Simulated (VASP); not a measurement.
# CaAl2Ge2 (P-3m1) in VASP: relaxation of shape and atoms at fixed volume with PBEsol

Aim: the relaxation of shape and atoms at fixed volume of CaAl2Ge2 with PBEsol.

All numbers are computed with VASP 6.6.1; they aren't measurements. Logs are shortened: lines on timing, memory, paths and dates and some standing lists are left out, and cuts for length are marked.

## Step 1: The cell of the first run

Symmetry: P-3m1, No. 164, trigonal system. Conventional cell: a = 4.087 Å, b = 4.087 Å, c = 6.870 Å, α = 90.00°, β = 90.00°, γ = 120.00°. Ca (site symmetry -3m) has 6 Ge at 2.94 Å and 6 Al at 3.47 Å within 3.9 Å. Within 3.3 Å of Al (site symmetry 3m) lie 4 Ge at 2.49 to 2.58 Å and 3 Al at 2.96 Å. Ge (site symmetry 3m) has 4 Al at 2.49 to 2.58 Å and 3 Ca at 2.94 Å within 3.3 Å.

## Step 2: Relaxation of shape and atoms at fixed volume, PBEsol (19.87 Å³/atom)

File INCAR:

```
SYSTEM = CaAl2Ge2
PREC = Accurate
ENCUT = 600
EDIFF = 1E-6
ISMEAR = 0
SIGMA = 0.1
LREAL = .False.
LASPH = .True.
NELM = 100
ALGO = Fast
ISIF = 4
LWAVE = .False.
LCHARG = .False.
GGA = PS
IBRION = 2
NSW = 50
EDIFFG = -0.01
```

File KPOINTS:

```
Automatic mesh
0
Gamma
  12 12 6
  0 0 0
```

File POSCAR:

```
CaAl2Ge2
1.0
    4.0865599175      0.0000000000      0.0000000000
   -2.0432799587      3.5390647027      0.0000000000
    0.0000000000      0.0000000000      6.8695319945
Ca Al Ge
1 2 2
Direct
    0.0000000000      0.0000000000      0.0000000000
    0.3333333333      0.6666666667      0.6300697886
    0.6666666667      0.3333333333      0.3699302114
    0.3333333333      0.6666666667      0.2546007146
    0.6666666667      0.3333333333      0.7453992854
```

Potentials or basis: VASP PAW PBE potentials, release 64 (Ca_sv, Al, Ge_d).

The run is started by

```sh
$ cat potpaw_PBE.64/Ca_sv/POTCAR potpaw_PBE.64/Al/POTCAR potpaw_PBE.64/Ge_d/POTCAR > POTCAR
$ mpirun -np 1 vasp_std > vasp.out
```

OUTCAR:

```text
SYSTEM = CaAl2Ge2
   PREC = Accurate
   ENCUT = 600
   EDIFF = 1E-6
   ISMEAR = 0
   LREAL = .False.
   LASPH = .True.
   NELM = 100
   ISIF = 4
   GGA = PS
   IBRION = 2
   NSW = 50
   EDIFFG = -0.01

 ion  position               nearest neighbor table
   1  0.000  0.000  0.000-   4 2.94   5 2.94   5 2.94   4 2.94   5 2.94   4 2.94
   2  0.333  0.667  0.630-   5 2.49   5 2.49   5 2.49   4 2.58   3 2.96   3 2.96   3 2.96
   3  0.667  0.333  0.370-   4 2.49   4 2.49   4 2.49   5 2.58   2 2.96   2 2.96   2 2.96
   4  0.333  0.667  0.255-   3 2.49   3 2.49   3 2.49   2 2.58   1 2.94   1 2.94   1 2.94
   5  0.667  0.333  0.745-   2 2.49   2 2.49   2 2.49   3 2.58   1 2.94   1 2.94   1 2.94

  LATTYP: Found a hexagonal cell.
 ALAT       =     4.0865599175
 C/A-ratio  =     1.6810060621

  Lattice vectors:

 A1 = (   4.0865599175,   0.0000000000,   0.0000000000)
 A2 = (  -2.0432799587,   3.5390647027,   0.0000000000)
 A3 = (   0.0000000000,   0.0000000000,   6.8695319945)

Analysis of symmetry for initial positions (statically):
=====================================================================
 Subroutine PRICEL returns:
 Original cell was already a primitive cell.

 Routine SETGRP: Setting up the symmetry group for a
 hexagonal supercell.

 Subroutine GETGRP returns: Found 12 space group operations
 (whereof 12 operations were pure point group operations)
 out of a pool of 24 trial point group operations.

The static configuration has the point symmetry D_3d.

Analysis of symmetry for dynamics (positions and initial velocities):
=====================================================================
 Subroutine PRICEL returns:
 Original cell was already a primitive cell.

 Routine SETGRP: Setting up the symmetry group for a
 hexagonal supercell.

 Subroutine GETGRP returns: Found 12 space group operations
 (whereof 12 operations were pure point group operations)
 out of a pool of 24 trial point group operations.

The dynamic configuration has the point symmetry D_3d.

 Subroutine INISYM returns: Found 12 space group operations
 (whereof 12 operations are pure point group operations),
 and found     1 'primitive' translations

----------------------------------------------------------------------------------------

                                     Primitive cell

  volume of cell :      99.3513

  direct lattice vectors                    reciprocal lattice vectors
     4.086559917  0.000000000  0.000000000     0.244704598  0.141280265  0.000000000
    -2.043279959  3.539064703  0.000000000     0.000000000  0.282560531  0.000000000
     0.000000000  0.000000000  6.869531994     0.000000000  0.000000000  0.145570324
[... 104 lines left out ...]
   EFERMI =   0.00;   METHOD = LEGACY
   ISMEAR =     0;   SIGMA  =   0.10  broadening in eV -4-tet -1-fermi 0-gaus
   EFERMI_NEDOS =   21; number of points for ismear=-14 and -15
   IALGO  =     68    algorithm
   IMIX   =      4    mixing-type and parameters
     AMIX     =   0.40;   BMIX     =  1.00
     AMIX_MAG =   1.60;   BMIX_MAG =  1.00
  volume/ion in A,a.u.               =      19.87       134.09
  Fermi-wavevector in a.u.,A,eV,Ry     =   1.247866  2.358124 21.186571  1.557169
  Thomas-Fermi vector in A             =   2.381978
   LORBIT       =      0    0 simple, 1 ext, 2 COOP (PROOUT), +10 PAW based schemes
   GGA     = PS    functional components
   LHFCALC =     F    Hartree Fock is set to
   AEXX    =    0.0000 exact exchange contribution
   IVDW    =     0    specifies the selected vdW correction
   LEPSILON=     F    determine dielectric tensor
   LRPA    =     F    only Hartree local field effects (RPA)
 conjugate gradient relaxation of ions
 non-spin polarized calculation
 RMM-DIIS sequential band-by-band and
 Gauss-broadening in eV      SIGMA  =   0.10
  energy-cutoff  :      600.00
  volume of cell :       99.35
 maximum number of plane-waves:      3342
 NGX is ok and might be reduce to    36
   NGX = 17   NGY = 17   NGZ = 27

--------------------------------------- Ionic step        1  -------------------------------------------

 number of electron      44.0000008 magnetization

 Free energy of the ion-electron system (eV)
  ---------------------------------------------------
  ext. energy  EPLUGINS =         0.00000000
  ---------------------------------------------------
  free energy    TOTEN  =       -22.15711264 eV

  energy without entropy =      -22.15521321  energy(sigma->0) =      -22.15616293

------------------------ aborting loop because EDIFF is reached ----------------------------------------

  FORCE on cell =-STRESS in cart. coord.  units (eV):
  Direction    XX          YY          ZZ          XY          YZ          ZX
  --------------------------------------------------------------------------------------
  -------------------------------------------------------------------------------------
  Total        2.8021623      2.8021623      2.6002213      0.0000000      0.0000000      0.0000000
  in kB       45.1887521     45.1887521     41.9321732      0.0000000      0.0000000      0.0000000
  external PRESSURE =      44.1032258 kB  Pullay stress =       0.0000000 kB
[... 65 lines left out ...]
--------------------------------------- Ionic step        3  -------------------------------------------

 number of electron      44.0000008 magnetization

 Free energy of the ion-electron system (eV)
  ---------------------------------------------------
  ext. energy  EPLUGINS =         0.00000000
  ---------------------------------------------------
  free energy    TOTEN  =       -22.15887307 eV

  energy without entropy =      -22.15699062  energy(sigma->0) =      -22.15793184

 E-fermi :   5.8922     XC(G=0): -10.2308

 val. band max:        5.8265914497   @ k =   0.0000   0.4167   0.1667
 cond. band min:       5.9078856006   @ k =   0.5000   0.0000   0.3333
 fundamental gap:      0.0812941510
 Fermi energy:         5.8921793711

 k-point     1 :       0.0000    0.0000    0.0000
  band No.  band energies     occupation
      1     -34.6065      2.00000
      2     -18.0405      2.00000
      3     -18.0405      2.00000
      4     -18.0362      2.00000
      5     -18.0362      2.00000
      6     -18.0293      2.00000
[... 685 lines left out ...]
     25       8.3304      0.00000
     26       8.4562      0.00000

 [... further k-points ...]

------------------------ aborting loop because EDIFF is reached ----------------------------------------

  FORCE on cell =-STRESS in cart. coord.  units (eV):
  Direction    XX          YY          ZZ          XY          YZ          ZX
  --------------------------------------------------------------------------------------
  -------------------------------------------------------------------------------------
  Total        2.7279110      2.7279110      2.6962773      0.0000000     -0.0000000     -0.0000000
  in kB       43.9913459     43.9913459     43.4812096      0.0000000     -0.0000000     -0.0000000
  external PRESSURE =      43.8213005 kB  Pullay stress =       0.0000000 kB
[... 20 lines left out ...]
  FREE ENERGIE OF THE ION-ELECTRON SYSTEM (eV)
  ---------------------------------------------------
  free  energy   TOTEN  =       -22.1588730659 eV

  energy  without entropy=      -22.1569906174  energy(sigma->0) =      -22.15793184

 reached required accuracy - stopping structural energy minimisation
```

CONTCAR:

```text
CaAl2Ge2
   1.00000000000000
     4.0932365229487884    0.0000000000039203    0.0000000000000000
    -2.0466182614209174    3.5448468126356749   -0.0000000000000000
     0.0000000000000000    0.0000000000000000    6.8471400567369578
  Ca              Al              Ge
     1     2     2
Direct
     0.0000000000000000    1.0000000000000000    1.0000000000000000
     0.3333333332999970    0.6666666667000030    0.6302367082278181
     0.6666666667000030    0.3333333332999970    0.3697632917721819
     0.3333333332999970    0.6666666667000030    0.2527163866372070
     0.6666666667000030    0.3333333332999970    0.7472836133627929

  0.00000000E+00  0.00000000E+00  0.00000000E+00
  0.00000000E+00  0.00000000E+00  0.00000000E+00
  0.00000000E+00  0.00000000E+00  0.00000000E+00
  0.00000000E+00  0.00000000E+00  0.00000000E+00
  0.00000000E+00  0.00000000E+00  0.00000000E+00
```

Run time: 26 min. Hardware: 1 thread of Oxide Virtual Turin-like, shared host; peak memory 0.47 GiB.

Results:

```
Free energy                  : -22.1589 eV
Energy gained by relaxing    : 0.4 meV/atom
Ionic steps                  : 3
Pressure after relaxing      : 4.4 GPa
Largest force after relaxing : 0.008 eV/Å
Band gap on the k mesh       : zero (bands 22 and 23 overlap by 0.58 eV)
```

Forces in eV/Å, atoms in the order of the input:
```
Ca   0.000  0.000  0.000
Al   0.000  0.000  0.008
Al   0.000  0.000 -0.008
Ge   0.000  0.000 -0.004
Ge   0.000  0.000  0.004
```

Step by step:
```
step  energy change (eV)  largest force (eV/Å)  pressure (GPa)  volume (Å³)
   1              0.0000                0.1068            4.41        99.35
   2             -0.0011                0.0627            4.52        99.35
   3             -0.0018                0.0078            4.38        99.35
```

Final structure:
```
Ca Al Ge
1.0
     4.09324    0.00000    0.00000
    -2.04662    3.54485    0.00000
     0.00000    0.00000    6.84714
Ca Al Ge
1 2 2
Direct
  0.00000 0.00000 0.00000
  0.33333 0.66667 0.63024
  0.66667 0.33333 0.36976
  0.33333 0.66667 0.25272
  0.66667 0.33333 0.74728
```

Caveat: the PAW data sets were made with another functional, which shifts forces and pressure a little.

The gap in the log of VASP goes by the Fermi energy; the results here count the filled bands.